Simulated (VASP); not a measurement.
# TbTl (Pm-3m) in VASP: further runs, part 4 of 7

VASP 6.6.1. The steps go on from the part before.

**48. Equation of state, PBE, collinear spin, ferromagnetic start, 25.78 Å³/atom**

The input, INCAR:

```
ADDGRID = F
ALGO = Normal
EDIFF = 1E-6
ENCUT = 460
GGA = PE
ISIF = 2
ISMEAR = 0
ISPIN = 2
LASPH = T
LCHARG = F
LMAXMIX = 6
LORBIT = 11
LREAL = F
LWAVE = F
MAGMOM = 0 6
NELM = 100
PREC = Normal
SIGMA = 0.2
```

The input, KPOINTS:

```
k-points
0
Gamma
  5 5 5
```

The input, POSCAR:

```
TbTl
1.0
    3.7220176052      0.0000000000      0.0000000000
    0.0000000000      3.7220176052      0.0000000000
    0.0000000000      0.0000000000      3.7220176052
Tl Tb
1 1
Direct
    0.5000000000      0.5000000000      0.5000000000
    0.0000000000      0.0000000000      0.0000000000
```

Potentials or basis: VASP PAW PBE potentials, release 64 (Tl_d, Tb).

Started as:

```bash
cat potpaw_PBE.64/Tl_d/POTCAR potpaw_PBE.64/Tb/POTCAR > POTCAR
mpirun -np 1 vasp_std > vasp.out
```

Wall time 25 s (1 thread of Intel Xeon 6975P-C (Granite Rapids), shared host); peak memory 0.15 GiB.

The run converged, but some of its settings lie outside the range that counts as converged, so its numbers aren't taken as properties of the crystal.

What came out:

```
Free energy                                           : -12.5020 eV
Pressure                                              : 5.8 GPa
Band gap on the k mesh                                : none (metal or under the smearing width)
Net moment                                            : 6.13 μB per cell
Site moments                                          : Tl +0.01; Tb +5.75 μB
Valence electrons inside the program's atomic spheres : Tl 11.41; Tb 16.33
```

Caveat: the magnetic or orbital state may not be the lowest; without U or exact exchange the f levels are misplaced, which can shift volumes.

**49. Equation of state, PBE, collinear spin, ferromagnetic start, 27.38 Å³/atom**

INCAR is that of step 48.

KPOINTS is that of step 48.

The input, POSCAR:

```
TbTl
1.0
    3.7972301440      0.0000000000      0.0000000000
    0.0000000000      3.7972301440      0.0000000000
    0.0000000000      0.0000000000      3.7972301440
Tl Tb
1 1
Direct
    0.5000000000      0.5000000000      0.5000000000
    0.0000000000      0.0000000000      0.0000000000
```

Started as:

```bash
cat potpaw_PBE.64/Tl_d/POTCAR potpaw_PBE.64/Tb/POTCAR > POTCAR
mpirun -np 1 vasp_std > vasp.out
```

Wall time 22 s (1 thread of Intel Xeon 6975P-C (Granite Rapids), shared host); peak memory 0.15 GiB.

The run converged, but some of its settings lie outside the range that counts as converged, so its numbers aren't taken as properties of the crystal.

What came out:

* Free energy: -12.5815 eV
* Pressure: 2.0 GPa
* Band gap on the k mesh: none (metal or under the smearing width)
* Net moment: 6.07 μB per cell
* Site moments: Tl +0.01; Tb +5.71 μB
* Valence electrons inside the program's atomic spheres: Tl 11.36; Tb 16.31

Caveat: the magnetic or orbital state may not be the lowest; without U or exact exchange the f levels are misplaced, which can shift volumes.

**50. Equation of state, PBE, collinear spin, ferromagnetic start, 25.78 Å³/atom**

INCAR, as its differences from that of step 49:

```diff
@@ -12,3 +12,3 @@
 LORBIT = 11
-LREAL = F
+LREAL = Auto
 LWAVE = F
@@ -16,3 +16,3 @@
 NELM = 100
-PREC = Normal
+PREC = Accurate
 SIGMA = 0.2
```

KPOINTS is that of step 49.

The input, POSCAR:

```
TbTl
1.0
    3.7220176052      0.0000000000      0.0000000000
    0.0000000000      3.7220176052      0.0000000000
    0.0000000000      0.0000000000      3.7220176052
Tl Tb
1 1
Direct
    0.5000000000      0.5000000000      0.5000000000
    0.0000000000      0.0000000000      0.0000000000
```

Started as:

```bash
cat potpaw_PBE.64/Tl_d/POTCAR potpaw_PBE.64/Tb/POTCAR > POTCAR
mpirun -np 1 vasp_std > vasp.out
```

It took 53 s on 1 thread of Intel Xeon 6975P-C (Granite Rapids), shared host; peak memory 0.18 GiB.

The run converged, but some of its settings lie outside the range that counts as converged, so its numbers aren't taken as properties of the crystal.

Results:

```yaml
Free_energy: -12.5020 eV
Pressure: 5.8 GPa
Band_gap_on_the_k_mesh: none (metal or under the smearing width)
Net_moment: 6.13 μB per cell
Site_moments: Tl +0.01; Tb +5.75 μB
Valence_electrons_inside_the_program's_atomic_spheres: Tl 11.41; Tb 16.33
```

Caveat: the magnetic or orbital state may not be the lowest; without U or exact exchange the f levels are misplaced, which can shift volumes.

**51. Equation of state, PBE, collinear spin, ferromagnetic start, 27.38 Å³/atom**

INCAR is that of step 50.

KPOINTS is that of step 50.

The input, POSCAR:

```
TbTl
1.0
    3.7972301440      0.0000000000      0.0000000000
    0.0000000000      3.7972301440      0.0000000000
    0.0000000000      0.0000000000      3.7972301440
Tl Tb
1 1
Direct
    0.5000000000      0.5000000000      0.5000000000
    0.0000000000      0.0000000000      0.0000000000
```

Potentials or basis: VASP PAW PBE potentials, release 64 (Tl_d, Tb).

Started as:

```bash
cat potpaw_PBE.64/Tl_d/POTCAR potpaw_PBE.64/Tb/POTCAR > POTCAR
mpirun -np 1 vasp_std > vasp.out
```

It took 46 s on 1 thread of Intel Xeon 6975P-C (Granite Rapids), shared host; peak memory 0.19 GiB.

These settings aren't checked as converged: the numbers below hold their error.

Results:

```yaml
Free_energy: -12.5814 eV
Pressure: 1.8 GPa
Band_gap_on_the_k_mesh: none (metal or under the smearing width)
Net_moment: 6.07 μB per cell
Site_moments: Tl +0.00; Tb +5.71 μB
Valence_electrons_inside_the_program's_atomic_spheres: Tl 11.36; Tb 16.31
```

Caveat: the magnetic or orbital state may not be the lowest; without U or exact exchange the f levels are misplaced, which can shift volumes.

**52. Equation of state, PBE, collinear spin, ferromagnetic start, 25.78 Å³/atom**

INCAR, as its differences from that of step 51:

```diff
@@ -2,3 +2,3 @@
 ALGO = Normal
-EDIFF = 1E-6
+EDIFF = 0.01
 ENCUT = 460
@@ -12,3 +12,3 @@
 LORBIT = 11
-LREAL = Auto
+LREAL = F
 LWAVE = F
```

KPOINTS is that of step 51.

The input, POSCAR:

```
TbTl
1.0
    3.7220176052      0.0000000000      0.0000000000
    0.0000000000      3.7220176052      0.0000000000
    0.0000000000      0.0000000000      3.7220176052
Tl Tb
1 1
Direct
    0.5000000000      0.5000000000      0.5000000000
    0.0000000000      0.0000000000      0.0000000000
```

Started as:

```bash
cat potpaw_PBE.64/Tl_d/POTCAR potpaw_PBE.64/Tb/POTCAR > POTCAR
mpirun -np 1 vasp_std > vasp.out
```

Wall time 16 s (1 thread of Intel Xeon 6975P-C (Granite Rapids), shared host); peak memory 0.18 GiB.

These settings aren't checked as converged: the numbers below hold their error.

What came out:

| Item | Value |
| --- | --- |
| Free energy | -12.5159 eV |
| Pressure | -3.8 GPa |
| Band gap on the k mesh | none (metal or under the smearing width) |
| Net moment | 6.14 μB per cell |
| Site moments | Tl -0.01; Tb +5.87 μB |
| Valence electrons inside the program's atomic spheres | Tl 11.44; Tb 16.22 |

Caveat: the magnetic or orbital state may not be the lowest; without U or exact exchange the f levels are misplaced, which can shift volumes.

**53. Equation of state, PBE, collinear spin, ferromagnetic start, 27.38 Å³/atom**

INCAR is that of step 52.

KPOINTS is that of step 52.

The input, POSCAR:

```
TbTl
1.0
    3.7972301440      0.0000000000      0.0000000000
    0.0000000000      3.7972301440      0.0000000000
    0.0000000000      0.0000000000      3.7972301440
Tl Tb
1 1
Direct
    0.5000000000      0.5000000000      0.5000000000
    0.0000000000      0.0000000000      0.0000000000
```

Started as:

```bash
cat potpaw_PBE.64/Tl_d/POTCAR potpaw_PBE.64/Tb/POTCAR > POTCAR
mpirun -np 1 vasp_std > vasp.out
```

Wall time 20 s (1 thread of Intel Xeon 6975P-C (Granite Rapids), shared host); peak memory 0.18 GiB.

The run converged, but some of its settings lie outside the range that counts as converged, so its numbers aren't taken as properties of the crystal.

What came out:

* Free energy: -12.5864 eV
* Pressure: -5.8 GPa
* Band gap on the k mesh: none (metal or under the smearing width)
* Net moment: 6.08 μB per cell
* Site moments: Tl -0.01; Tb +5.82 μB
* Valence electrons inside the program's atomic spheres: Tl 11.39; Tb 16.23

Caveat: the magnetic or orbital state may not be the lowest; without U or exact exchange the f levels are misplaced, which can shift volumes.

**54. Equation of state, PBE, collinear spin, ferromagnetic start, 25.78 Å³/atom**

INCAR, as its differences from that of step 53:

```diff
@@ -2,3 +2,3 @@
 ALGO = Normal
-EDIFF = 0.01
+EDIFF = 0.001
 ENCUT = 460
```

KPOINTS is that of step 53.

The input, POSCAR:

```
TbTl
1.0
    3.7220176052      0.0000000000      0.0000000000
    0.0000000000      3.7220176052      0.0000000000
    0.0000000000      0.0000000000      3.7220176052
Tl Tb
1 1
Direct
    0.5000000000      0.5000000000      0.5000000000
    0.0000000000      0.0000000000      0.0000000000
```

Potentials or basis: VASP PAW PBE potentials, release 64 (Tl_d, Tb).

Started as:

```bash
cat potpaw_PBE.64/Tl_d/POTCAR potpaw_PBE.64/Tb/POTCAR > POTCAR
mpirun -np 1 vasp_std > vasp.out
```

Wall time 19 s (1 thread of Intel Xeon 6975P-C (Granite Rapids), shared host); peak memory 0.18 GiB.

The run converged, but some of its settings lie outside the range that counts as converged, so its numbers aren't taken as properties of the crystal.

Results:

| Item | Value |
| --- | --- |
| Free energy | -12.5198 eV |
| Pressure | -10.5 GPa |
| Band gap on the k mesh | none (metal or under the smearing width) |
| Net moment | 6.16 μB per cell |
| Site moments | Tl -0.01; Tb +5.90 μB |
| Valence electrons inside the program's atomic spheres | Tl 11.45; Tb 16.19 |

Caveat: the magnetic or orbital state may not be the lowest; without U or exact exchange the f levels are misplaced, which can shift volumes.

**55. Equation of state, PBE, collinear spin, ferromagnetic start, 27.38 Å³/atom**

INCAR is that of step 54.

KPOINTS is that of step 54.

The input, POSCAR:

```
TbTl
1.0
    3.7972301440      0.0000000000      0.0000000000
    0.0000000000      3.7972301440      0.0000000000
    0.0000000000      0.0000000000      3.7972301440
Tl Tb
1 1
Direct
    0.5000000000      0.5000000000      0.5000000000
    0.0000000000      0.0000000000      0.0000000000
```

Started as:

```bash
cat potpaw_PBE.64/Tl_d/POTCAR potpaw_PBE.64/Tb/POTCAR > POTCAR
mpirun -np 1 vasp_std > vasp.out
```

It took 21 s on 1 thread of Intel Xeon 6975P-C (Granite Rapids), shared host; peak memory 0.18 GiB.

The run converged, but some of its settings lie outside the range that counts as converged, so its numbers aren't taken as properties of the crystal.

Results:

* Free energy: -12.5817 eV
* Pressure: 5.1 GPa
* Band gap on the k mesh: none (metal or under the smearing width)
* Net moment: 6.07 μB per cell
* Site moments: Tl +0.01; Tb +5.68 μB
* Valence electrons inside the program's atomic spheres: Tl 11.36; Tb 16.33

Caveat: the magnetic or orbital state may not be the lowest; without U or exact exchange the f levels are misplaced, which can shift volumes.

**56. Equation of state, PBE, collinear spin, ferromagnetic start, 25.78 Å³/atom**

INCAR, as its differences from that of step 55:

```diff
@@ -2,3 +2,3 @@
 ALGO = Normal
-EDIFF = 0.001
+EDIFF = 1E-4
 ENCUT = 460
```

KPOINTS is that of step 55.

The input, POSCAR:

```
TbTl
1.0
    3.7220176052      0.0000000000      0.0000000000
    0.0000000000      3.7220176052      0.0000000000
    0.0000000000      0.0000000000      3.7220176052
Tl Tb
1 1
Direct
    0.5000000000      0.5000000000      0.5000000000
    0.0000000000      0.0000000000      0.0000000000
```

Started as:

```bash
cat potpaw_PBE.64/Tl_d/POTCAR potpaw_PBE.64/Tb/POTCAR > POTCAR
mpirun -np 1 vasp_std > vasp.out
```

Wall time 25 s (1 thread of Intel Xeon 6975P-C (Granite Rapids), shared host); peak memory 0.19 GiB.

These settings aren't checked as converged: the numbers below hold their error.

Results:

```
Free energy                                           : -12.5021 eV
Pressure                                              : 7.9 GPa
Band gap on the k mesh                                : none (metal or under the smearing width)
Net moment                                            : 6.14 μB per cell
Site moments                                          : Tl +0.01; Tb +5.74 μB
Valence electrons inside the program's atomic spheres : Tl 11.40; Tb 16.34
```

Caveat: the magnetic or orbital state may not be the lowest; without U or exact exchange the f levels are misplaced, which can shift volumes.

**57. Equation of state, PBE, collinear spin, ferromagnetic start, 27.38 Å³/atom**

INCAR is that of step 56.

KPOINTS is that of step 56.

The input, POSCAR:

```
TbTl
1.0
    3.7972301440      0.0000000000      0.0000000000
    0.0000000000      3.7972301440      0.0000000000
    0.0000000000      0.0000000000      3.7972301440
Tl Tb
1 1
Direct
    0.5000000000      0.5000000000      0.5000000000
    0.0000000000      0.0000000000      0.0000000000
```

Potentials or basis: VASP PAW PBE potentials, release 64 (Tl_d, Tb).

Started as:

```bash
cat potpaw_PBE.64/Tl_d/POTCAR potpaw_PBE.64/Tb/POTCAR > POTCAR
mpirun -np 1 vasp_std > vasp.out
```

Run time: 25 s. Hardware: 1 thread of Intel Xeon 6975P-C (Granite Rapids), shared host; peak memory 0.18 GiB.

These settings aren't checked as converged: the numbers below hold their error.

Results:

```yaml
Free_energy: -12.5812 eV
Pressure: 0.9 GPa
Band_gap_on_the_k_mesh: none (metal or under the smearing width)
Net_moment: 6.07 μB per cell
Site_moments: Tl +0.00; Tb +5.72 μB
Valence_electrons_inside_the_program's_atomic_spheres: Tl 11.37; Tb 16.30
```

Caveat: the magnetic or orbital state may not be the lowest; without U or exact exchange the f levels are misplaced, which can shift volumes.

**58. Equation of state, PBE, collinear spin, ferromagnetic start, 25.78 Å³/atom**

INCAR, as its differences from that of step 57:

```diff
@@ -2,3 +2,3 @@
 ALGO = Normal
-EDIFF = 1E-4
+EDIFF = 1E-5
 ENCUT = 460
```

KPOINTS is that of step 57.

The input, POSCAR:

```
TbTl
1.0
    3.7220176052      0.0000000000      0.0000000000
    0.0000000000      3.7220176052      0.0000000000
    0.0000000000      0.0000000000      3.7220176052
Tl Tb
1 1
Direct
    0.5000000000      0.5000000000      0.5000000000
    0.0000000000      0.0000000000      0.0000000000
```

Started as:

```bash
cat potpaw_PBE.64/Tl_d/POTCAR potpaw_PBE.64/Tb/POTCAR > POTCAR
mpirun -np 1 vasp_std > vasp.out
```

Wall time 28 s (1 thread of Intel Xeon 6975P-C (Granite Rapids), shared host); peak memory 0.18 GiB.

These settings aren't checked as converged: the numbers below hold their error.

Results:

- Free energy: -12.5021 eV
- Pressure: 8.0 GPa
- Band gap on the k mesh: none (metal or under the smearing width)
- Net moment: 6.14 μB per cell
- Site moments: Tl +0.01; Tb +5.74 μB
- Valence electrons inside the program's atomic spheres: Tl 11.40; Tb 16.34

Caveat: the magnetic or orbital state may not be the lowest; without U or exact exchange the f levels are misplaced, which can shift volumes.

**59. Equation of state, PBE, collinear spin, ferromagnetic start, 27.38 Å³/atom**

INCAR is that of step 58.

KPOINTS is that of step 58.

The input, POSCAR:

```
TbTl
1.0
    3.7972301440      0.0000000000      0.0000000000
    0.0000000000      3.7972301440      0.0000000000
    0.0000000000      0.0000000000      3.7972301440
Tl Tb
1 1
Direct
    0.5000000000      0.5000000000      0.5000000000
    0.0000000000      0.0000000000      0.0000000000
```

Started as:

```bash
cat potpaw_PBE.64/Tl_d/POTCAR potpaw_PBE.64/Tb/POTCAR > POTCAR
mpirun -np 1 vasp_std > vasp.out
```

It took 32 s on 1 thread of Intel Xeon 6975P-C (Granite Rapids), shared host; peak memory 0.18 GiB.

The run converged, but some of its settings lie outside the range that counts as converged, so its numbers aren't taken as properties of the crystal.

What came out:

- Free energy: -12.5813 eV
- Pressure: 2.4 GPa
- Band gap on the k mesh: none (metal or under the smearing width)
- Net moment: 6.07 μB per cell
- Site moments: Tl +0.01; Tb +5.71 μB
- Valence electrons inside the program's atomic spheres: Tl 11.36; Tb 16.31

Caveat: the magnetic or orbital state may not be the lowest; without U or exact exchange the f levels are misplaced, which can shift volumes.

**60. Equation of state, PBE, collinear spin, ferromagnetic start, 25.78 Å³/atom**

INCAR, as its differences from that of step 59:

```diff
@@ -1,4 +1,4 @@
-ADDGRID = F
+ADDGRID = T
 ALGO = Normal
-EDIFF = 1E-5
+EDIFF = 1E-6
 ENCUT = 460
```

KPOINTS is that of step 59.

The input, POSCAR:

```
TbTl
1.0
    3.7220176052      0.0000000000      0.0000000000
    0.0000000000      3.7220176052      0.0000000000
    0.0000000000      0.0000000000      3.7220176052
Tl Tb
1 1
Direct
    0.5000000000      0.5000000000      0.5000000000
    0.0000000000      0.0000000000      0.0000000000
```

Potentials or basis: VASP PAW PBE potentials, release 64 (Tl_d, Tb).

Started as:

```bash
cat potpaw_PBE.64/Tl_d/POTCAR potpaw_PBE.64/Tb/POTCAR > POTCAR
mpirun -np 1 vasp_std > vasp.out
```

Run time: 43 s. Hardware: 1 thread of Intel Xeon 6975P-C (Granite Rapids), shared host; peak memory 0.28 GiB.

These settings aren't checked as converged: the numbers below hold their error.

What came out:

```yaml
Free_energy: -12.5020 eV
Pressure: 6.0 GPa
Band_gap_on_the_k_mesh: none (metal or under the smearing width)
Net_moment: 6.13 μB per cell
Site_moments: Tl +0.01; Tb +5.75 μB
Valence_electrons_inside_the_program's_atomic_spheres: Tl 11.41; Tb 16.33
```

Caveat: the magnetic or orbital state may not be the lowest; without U or exact exchange the f levels are misplaced, which can shift volumes.

**61. Equation of state, PBE, collinear spin, ferromagnetic start, 27.38 Å³/atom**

INCAR is that of step 60.

KPOINTS is that of step 60.

The input, POSCAR:

```
TbTl
1.0
    3.7972301440      0.0000000000      0.0000000000
    0.0000000000      3.7972301440      0.0000000000
    0.0000000000      0.0000000000      3.7972301440
Tl Tb
1 1
Direct
    0.5000000000      0.5000000000      0.5000000000
    0.0000000000      0.0000000000      0.0000000000
```

Started as:

```bash
cat potpaw_PBE.64/Tl_d/POTCAR potpaw_PBE.64/Tb/POTCAR > POTCAR
mpirun -np 1 vasp_std > vasp.out
```

Wall time 44 s (1 thread of Intel Xeon 6975P-C (Granite Rapids), shared host); peak memory 0.28 GiB.

These settings aren't checked as converged: the numbers below hold their error.

Results:

| Quantity | Value |
| --- | --- |
| Free energy | -12.5813 eV |
| Pressure | 2.2 GPa |
| Band gap on the k mesh | none (metal or under the smearing width) |
| Net moment | 6.07 μB per cell |
| Site moments | Tl +0.01; Tb +5.71 μB |
| Valence electrons inside the program's atomic spheres | Tl 11.36; Tb 16.31 |

Caveat: the magnetic or orbital state may not be the lowest; without U or exact exchange the f levels are misplaced, which can shift volumes.

**62. Equation of state, PBE, collinear spin, ferromagnetic start, 25.78 Å³/atom**

INCAR, as its differences from that of step 61:

```diff
@@ -1,2 +1,2 @@
-ADDGRID = T
+ADDGRID = F
 ALGO = Normal
@@ -8,3 +8,3 @@
 ISPIN = 2
-LASPH = T
+LASPH = F
 LCHARG = F
```

KPOINTS is that of step 61.

The input, POSCAR:

```
TbTl
1.0
    3.7220176052      0.0000000000      0.0000000000
    0.0000000000      3.7220176052      0.0000000000
    0.0000000000      0.0000000000      3.7220176052
Tl Tb
1 1
Direct
    0.5000000000      0.5000000000      0.5000000000
    0.0000000000      0.0000000000      0.0000000000
```

Started as:

```bash
cat potpaw_PBE.64/Tl_d/POTCAR potpaw_PBE.64/Tb/POTCAR > POTCAR
mpirun -np 1 vasp_std > vasp.out
```

Wall time 23 s (1 thread of Intel Xeon 6975P-C (Granite Rapids), shared host); peak memory 0.19 GiB.

These settings aren't checked as converged: the numbers below hold their error.

Results:

- Free energy: -12.4264 eV
- Pressure: 5.6 GPa
- Band gap on the k mesh: none (metal or under the smearing width)
- Net moment: 6.12 μB per cell
- Site moments: Tl +0.00; Tb +5.76 μB
- Valence electrons inside the program's atomic spheres: Tl 11.41; Tb 16.32

Caveat: the magnetic or orbital state may not be the lowest; without U or exact exchange the f levels are misplaced, which can shift volumes.

**63. Equation of state, PBE, collinear spin, ferromagnetic start, 27.38 Å³/atom**

INCAR is that of step 62.

KPOINTS is that of step 62.

The input, POSCAR:

```
TbTl
1.0
    3.7972301440      0.0000000000      0.0000000000
    0.0000000000      3.7972301440      0.0000000000
    0.0000000000      0.0000000000      3.7972301440
Tl Tb
1 1
Direct
    0.5000000000      0.5000000000      0.5000000000
    0.0000000000      0.0000000000      0.0000000000
```

Potentials or basis: VASP PAW PBE potentials, release 64 (Tl_d, Tb).

Started as:

```bash
cat potpaw_PBE.64/Tl_d/POTCAR potpaw_PBE.64/Tb/POTCAR > POTCAR
mpirun -np 1 vasp_std > vasp.out
```

Wall time 27 s (1 thread of Intel Xeon 6975P-C (Granite Rapids), shared host); peak memory 0.18 GiB.

These settings aren't checked as converged: the numbers below hold their error.

Results:

| Item | Value |
| --- | --- |
| Free energy | -12.5018 eV |
| Pressure | 1.9 GPa |
| Band gap on the k mesh | none (metal or under the smearing width) |
| Net moment | 6.06 μB per cell |
| Site moments | Tl +0.00; Tb +5.72 μB |
| Valence electrons inside the program's atomic spheres | Tl 11.37; Tb 16.30 |

Caveat: the magnetic or orbital state may not be the lowest; without U or exact exchange the f levels are misplaced, which can shift volumes.

(Part 4 of 7 ends here.)
